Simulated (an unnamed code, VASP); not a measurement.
# Cross-check of CSO between VASP and the unnamed code

Aim: how closely do two programs agree when they are given the same cell, functional and k mesh? The cell comes out of the VASP series on this material, whose earlier steps may have relaxed, scaled or displaced it; both programs get it as it stands.

Calculated with the unnamed code; plane waves, with VASP 6.6.1 beside it; zone-centre phonons at PBEsol.

**1. Starting point**

It takes space group Cm (No. 8, monoclinic). Conventional cell: a = 5.201 Å, b = 7.256 Å, c = 4.245 Å, α = 90.00°, β = 102.67°, γ = 90.00°. Nearest to C lie 1 O at 1.17 Å and 1 S at 1.56 Å. Nearest to S lie 1 C at 1.56 Å. Nearest to O lie 1 C at 1.17 Å. Farther neighbours and most contacts between anions are not listed.

Structure file:

```
C S O
1.0
     2.60072   -3.62786    0.00000
     2.60072    3.62786    0.00000
    -0.93099    0.00000    4.14162
C S O
1 1 1
Direct
  0.58034 0.58034 0.24841
  0.31357 0.31357 0.99621
  0.78190 0.78190 0.43866
```

**2. VASP: zone-centre phonons, PBEsol**

Second derivatives magnify differences that forces hide, and they need a tight electronic threshold.

Lines of VASP's logs that name or quote its potential files are left out.

INCAR

```
SYSTEM = CSO
PREC = Accurate
ENCUT = 520
EDIFF = 1E-08
NELM = 100
ISMEAR = 0
SIGMA = 0.02
LREAL = .FALSE.
ALGO = Normal
GGA = PS
NBANDS = 14
LORBIT = 11
LWAVE = .FALSE.
LCHARG = .FALSE.
KPAR = 4
IBRION = 8
LEPSILON = .TRUE.
```

POSCAR

```
CSO
1.0
    2.6007160000     -3.6278610000      0.0000000000
    2.6007160000      3.6278610000      0.0000000000
   -0.9309900000      0.0000000000      4.1416230000
C S O
1 1 1
Direct
    0.5803402995      0.5803402995      0.2484106748
    0.3135718326      0.3135718326      0.9962053842
    0.7818988679      0.7818988679      0.4386629410
```

KPOINTS

```
Automatic mesh
0
Gamma
10 10 10
0 0 0
```

The projector-augmented-wave data sets are C, S and O (PBE family, release 64).

Launch:

```
$ mpirun -np 4 vasp_std
```

Numbers of over 12 decimals in the logs are rounded to 6 here.

What it wrote:

```text
[banner, memory and clock lines left out]
running    4 mpi-ranks, on    1 nodes
 distrk:  each k-point on    1 cores,    4 groups
 distr:  one band on    1 cores,    1 groups

 POSCAR found type information on POSCAR C S O
 POSCAR found :  3 types and       3 ions
|                                                                             |
|               ----> ADVICE to this user running VASP <----                  |
|                                                                             |
|     You enforced a specific xc type in the INCAR file but a different       |
|     [... a line on the potential file left out ...]
|     I HOPE YOU KNOW WHAT YOU ARE DOING!                                     |
|                                                                             |

 LDA part: xc-table for (Slater+PW92), standard interpolation
 POSCAR, INCAR and KPOINTS ok, starting setup
 FFT: planning ... GRIDC
 FFT: planning ... GRID_SOFT
 FFT: planning ... GRID
 WAVECAR not read
 entering main loop
       N       E                     dE             d eps       ncg     rms          rms(c)
DAV:   1     0.861661348233E+02    0.86166E+02   -0.70136E+03  7896   0.946E+02
DAV:   2    -0.142801264837E+02   -0.10045E+03   -0.94654E+02 11236   0.204E+02
DAV:   3    -0.216982135414E+02   -0.74181E+01   -0.73716E+01  9486   0.615E+01
DAV:   4    -0.217816378183E+02   -0.83424E-01   -0.83395E-01  9684   0.781E+00
DAV:   5    -0.217831486638E+02   -0.15108E-02   -0.15108E-02  9738   0.995E-01    0.162E+01
DAV:   6    -0.207471061278E+02    0.10360E+01   -0.24553E+00  8364   0.167E+01    0.812E+00
DAV:   7    -0.205967237133E+02    0.15038E+00   -0.33389E-01  9552   0.701E+00    0.526E+00
DAV:   8    -0.205758618933E+02    0.20862E-01   -0.20301E-01  9216   0.294E+00    0.833E-01
DAV:   9    -0.205710119331E+02    0.48500E-02   -0.11516E-02  9954   0.111E+00    0.449E-01
DAV:  10    -0.205711694830E+02   -0.15755E-03   -0.50448E-03  9300   0.472E-01    0.154E-01
DAV:  11    -0.205711336852E+02    0.35798E-04   -0.19906E-04  9528   0.128E-01    0.322E-02
DAV:  12    -0.205711942921E+02   -0.60607E-04   -0.40496E-05  9060   0.524E-02    0.102E-02
DAV:  13    -0.205712052362E+02   -0.10944E-04   -0.96718E-06  9702   0.219E-02    0.406E-03
DAV:  14    -0.205712055585E+02   -0.32236E-06   -0.25190E-07  9672   0.497E-03    0.208E-03
DAV:  15    -0.205712056755E+02   -0.11702E-06   -0.21303E-07  9456   0.393E-03    0.118E-03
DAV:  16    -0.205712056843E+02   -0.87250E-08   -0.11771E-08  7660   0.984E-04
   1 F= -.20571206E+02 E0= -.20571206E+02  d E =-.426608E-21
 Linear response reoptimize wavefunctions to high precision
DAV:   1    -0.205712056757E+02    0.85696E-08   -0.82052E-09  8940   0.744E-04
DAV:   2    -0.205712056757E+02   -0.28876E-10   -0.25719E-10  8118   0.132E-04
 Linear response G [H, r] |phi>, progress :
  Direction:   1
       N       E                     dE             d eps       ncg     rms
RMM:   1    -0.615333107470E+02   -0.61533E+02    0.15284E+01 20895   0.747E+01
RMM:   2    -0.573774831018E+02    0.41558E+01   -0.68127E+00 14071   0.184E+01
RMM:   3    -0.574402470054E+02   -0.62764E-01   -0.10853E-01 13982   0.245E+00
RMM:   4    -0.574416459437E+02   -0.13989E-02   -0.31152E-03 14686   0.394E-01
RMM:   5    -0.574416859112E+02   -0.39967E-04   -0.11134E-04 14925   0.690E-02
RMM:   6    -0.574416869263E+02   -0.10152E-05   -0.33704E-06 15137   0.131E-02
RMM:   7    -0.574416870546E+02   -0.12821E-06   -0.67148E-08 15281   0.255E-03
RMM:   8    -0.574416870556E+02   -0.99782E-09   -0.14492E-06 14647   0.537E-04
RMM:   9    -0.574416870531E+02    0.24919E-08   -0.12895E-06 11874   0.144E-04
RMM:  10    -0.574416870429E+02    0.10155E-07   -0.18490E-07  9491   0.815E-05
RMM:  11    -0.574416870383E+02    0.46382E-08   -0.11251E-06  9043   0.762E-05
RMM:  12    -0.574416870333E+02    0.49652E-08   -0.15096E-06  8441   0.763E-05
RMM:  13    -0.574416870392E+02   -0.59200E-08   -0.17798E-06  7567   0.764E-05
 Linear response G [H, r] |phi>, progress :
  Direction:   2
       N       E                     dE             d eps       ncg     rms
RMM:   1    -0.549903946030E+02   -0.54990E+02    0.98916E+01 16475   0.722E+01
RMM:   2    -0.574638977775E+02   -0.24735E+01   -0.47830E+00 13556   0.156E+01
RMM:   3    -0.575431599583E+02   -0.79262E-01   -0.14875E-01 13923   0.274E+00
RMM:   4    -0.575446962549E+02   -0.15363E-02   -0.26348E-03 14206   0.376E-01
RMM:   5    -0.575447447910E+02   -0.48536E-04   -0.38704E-05 14188   0.660E-02
RMM:   6    -0.575447502314E+02   -0.54404E-05    0.12265E-05 14602   0.120E-02
RMM:   7    -0.575447514919E+02   -0.12605E-05    0.36080E-06 14595   0.237E-03
RMM:   8    -0.575447517766E+02   -0.28467E-06    0.10146E-06 14116   0.492E-04
RMM:   9    -0.575447518544E+02   -0.77761E-07    0.13524E-09 10974   0.141E-04
[...]
force on displaced ion       1 direction 3 : -60.084   0.000 -62.881
 Born effective charge ion    1 direction 3 :   1.574   0.000   1.546
 Linear response progress:
  Degree of freedom:   4/  9
       N       E                     dE             d eps       ncg     rms          rms(c)
RMM:   1    -0.117547569110E+00   -0.11755E+00   -0.17754E-02 19447   0.199E+00
RMM:   2    -0.114194774424E+00    0.33528E-02   -0.46167E-03 12571   0.467E-01    0.526E-01
[...]
RMM:   3    -0.111414487553E+00    0.79159E-03   -0.18648E-03 13216   0.241E-01    0.189E-01
RMM:   4    -0.111399139283E+00    0.15348E-04   -0.19292E-04 13440   0.871E-02    0.122E-01
RMM:   5    -0.111447029804E+00   -0.47891E-04   -0.72761E-05 13630   0.541E-02    0.367E-02
RMM:   6    -0.111460981304E+00   -0.13952E-04   -0.79889E-06 13807   0.205E-02    0.996E-03
RMM:   7    -0.111432640995E+00    0.28340E-04   -0.20927E-06 13396   0.813E-03    0.225E-03
RMM:   8    -0.111435313480E+00   -0.26725E-05   -0.86673E-08 13837   0.213E-03    0.717E-04
RMM:   9    -0.111437888558E+00   -0.25751E-05   -0.20477E-08 13509   0.998E-04    0.211E-04
RMM:  10    -0.111437228561E+00    0.66000E-06   -0.65451E-09 13558   0.470E-04    0.430E-05
RMM:  11    -0.111437259203E+00   -0.30642E-07   -0.84615E-10 14980   0.791E-05    0.182E-05
RMM:  12    -0.111437383935E+00   -0.12473E-06   -0.14141E-09 13934   0.409E-05    0.655E-06
RMM:  13    -0.111437346042E+00    0.37893E-07    0.37137E-09 14929   0.134E-05    0.381E-06
RMM:  14    -0.111437359309E+00   -0.13267E-07   -0.86171E-09 13601   0.672E-06    0.128E-06
RMM:  15    -0.111437358349E+00    0.95995E-09   -0.49312E-09 12541   0.253E-06    0.211E-07
 first order change of Fermi-energy   0.12960E+01
 force on displaced ion       2 direction 3 : -22.578   0.000 -22.257
 Born effective charge ion    2 direction 3 :  -0.533   0.000  -0.407
 Linear response progress:
  Degree of freedom:   7/  9
       N       E                     dE             d eps       ncg     rms          rms(c)
RMM:   1    -0.368310492484E+00   -0.36831E+00    0.50094E-01 16295   0.449E+00
RMM:   2    -0.362767860891E+00    0.55426E-02   -0.10170E-02 12940   0.741E-01    0.328E-01
RMM:   3    -0.362906616459E+00   -0.13876E-03   -0.23639E-03 12924   0.335E-01    0.172E-01
RMM:   4    -0.363992169252E+00   -0.10856E-02   -0.65765E-04 13029   0.171E-01    0.732E-02
RMM:   5    -0.364293201352E+00   -0.30103E-03   -0.95667E-05 13504   0.713E-02    0.291E-02
RMM:   6    -0.364316252258E+00   -0.23051E-04   -0.67144E-06 12781   0.167E-02    0.524E-03
RMM:   7    -0.364325549290E+00   -0.92970E-05   -0.40352E-07 13928   0.378E-03    0.283E-03
RMM:   8    -0.364323145749E+00    0.24035E-05   -0.10011E-07 13162   0.185E-03    0.509E-04
RMM:   9    -0.364324321688E+00   -0.11759E-05   -0.18369E-08 13732   0.649E-04    0.156E-04
RMM:  10    -0.364325687873E+00   -0.13662E-05   -0.30307E-09 13436   0.314E-04    0.594E-05
RMM:  11    -0.364326008053E+00   -0.32018E-06   -0.49329E-10 14398   0.105E-04    0.295E-05
RMM:  12    -0.364325956418E+00    0.51635E-07   -0.16004E-10 14535   0.364E-05    0.669E-06
RMM:  13    -0.364325974571E+00   -0.18153E-07    0.47076E-10 14615   0.967E-06    0.357E-06
RMM:  14    -0.364325961867E+00    0.12704E-07   -0.46136E-10 13551   0.502E-06    0.811E-07
RMM:  15    -0.364325960919E+00    0.94812E-09    0.22018E-09 10896   0.221E-06    0.156E-07
 first order change of Fermi-energy   0.39969E+01
 force on displaced ion       3 direction 1 : -53.200   0.000 -45.585
 Born effective charge ion    3 direction 1 :  -1.345   0.000  -1.043
 Linear response progress:
  Degree of freedom:   8/  9
       N       E                     dE             d eps       ncg     rms          rms(c)
RMM:   1    -0.368060232033E+00   -0.36806E+00    0.26278E-01 28087   0.415E+00
RMM:   2    -0.362504056809E+00    0.55562E-02   -0.43526E-03 21810   0.533E-01    0.178E-01
RMM:   3    -0.363464414785E+00   -0.96036E-03   -0.43884E-04 19897   0.141E-01    0.916E-02
RMM:   4    -0.364653211245E+00   -0.11888E-02   -0.28300E-04 20057   0.115E-01    0.163E-02
RMM:   5    -0.364617347831E+00    0.35863E-04   -0.98291E-06 22692   0.235E-02    0.243E-03
RMM:   6    -0.364615439553E+00    0.19083E-05   -0.19893E-07 25577   0.365E-03    0.119E-03
RMM:   7    -0.364611343190E+00    0.40964E-05   -0.32313E-08 23234   0.133E-03    0.193E-04
RMM:   8    -0.364615738707E+00   -0.43955E-05   -0.52676E-09 22946   0.486E-04    0.111E-04
RMM:   9    -0.364613898869E+00    0.18398E-05   -0.11772E-09 22613   0.237E-04    0.350E-05
RMM:  10    -0.364614155936E+00   -0.25707E-06   -0.37979E-10 25250   0.873E-05    0.848E-06
RMM:  11    -0.364614254415E+00   -0.98479E-07   -0.34774E-10 26306   0.181E-05    0.423E-06
RMM:  12    -0.364614218890E+00    0.35525E-07   -0.22334E-10 25767   0.826E-06    0.217E-06
RMM:  13    -0.364614184238E+00    0.34652E-07   -0.18884E-10 22068   0.691E-06    0.474E-07
RMM:  14    -0.364614186671E+00   -0.24337E-08    0.71229E-10 19068   0.338E-06    0.179E-07
 first order change of Fermi-energy  -0.81229E-04
 force on displaced ion       3 direction 2 :  -0.001  -2.791  -0.001
 Born effective charge ion    3 direction 2 :   0.000  -0.162   0.000
 Linear response progress:
  Degree of freedom:   9/  9
       N       E                     dE             d eps       ncg     rms          rms(c)
RMM:   1    -0.367671074145E+00   -0.36767E+00    0.45693E-01 16359   0.444E+00
RMM:   2    -0.362057866326E+00    0.56132E-02   -0.95993E-03 12915   0.724E-01    0.306E-01
RMM:   3    -0.362350192794E+00   -0.29233E-03   -0.20554E-03 12814   0.313E-01    0.160E-01
RMM:   4    -0.363417525575E+00   -0.10673E-02   -0.58432E-04 12940   0.162E-01    0.668E-02
RMM:   5    -0.363692382037E+00   -0.27486E-03   -0.81213E-05 13581   0.654E-02    0.268E-02
RMM:   6    -0.363703467998E+00   -0.11086E-04   -0.49248E-06 12554   0.169E-02    0.469E-03
RMM:   7    -0.363709955635E+00   -0.64876E-05   -0.78197E-08 13754   0.371E-03    0.255E-03
RMM:   8    -0.363707021588E+00    0.29340E-05    0.21472E-08 13129   0.173E-03    0.565E-04
RMM:   9    -0.363707623324E+00   -0.60174E-06    0.45234E-09 13456   0.738E-04    0.143E-04
RMM:  10    -0.363708774809E+00   -0.11515E-05   -0.51278E-09 13581   0.308E-04    0.574E-05
RMM:  11    -0.363709066143E+00   -0.29133E-06    0.72598E-11 14378   0.108E-04    0.259E-05
RMM:  12    -0.363709012829E+00    0.53313E-07    0.10300E-09 14477   0.365E-05    0.592E-06
RMM:  13    -0.363709027412E+00   -0.14582E-07    0.69659E-10 14681   0.994E-06    0.348E-06
RMM:  14    -0.363709015728E+00    0.11683E-07    0.40123E-10 13395   0.558E-06    0.689E-07
RMM:  15    -0.363709014745E+00    0.98352E-09    0.71121E-09 10534   0.268E-06    0.120E-07
 first order change of Fermi-energy   0.34854E+01
 force on displaced ion       3 direction 3 : -45.566   0.000 -44.149
 Born effective charge ion    3 direction 3 :  -1.041   0.000  -1.139
 Born effective charges drift removed
 Linear response finished
```

[end of part 1 of 2]

[Lines on the potential files, build, host, timing and source positions are cut from VASP's logs without a mark.]

[Logs are printed without paths, hosts, clocks, repeated set-up lines and the standing remarks that a program may print on its own settings, such as how far it seeks lower states.]

[Hosts, paths, dates, database ids (printed as entryN), source tags and the programs' standing remarks are cut or masked in the printed files.]
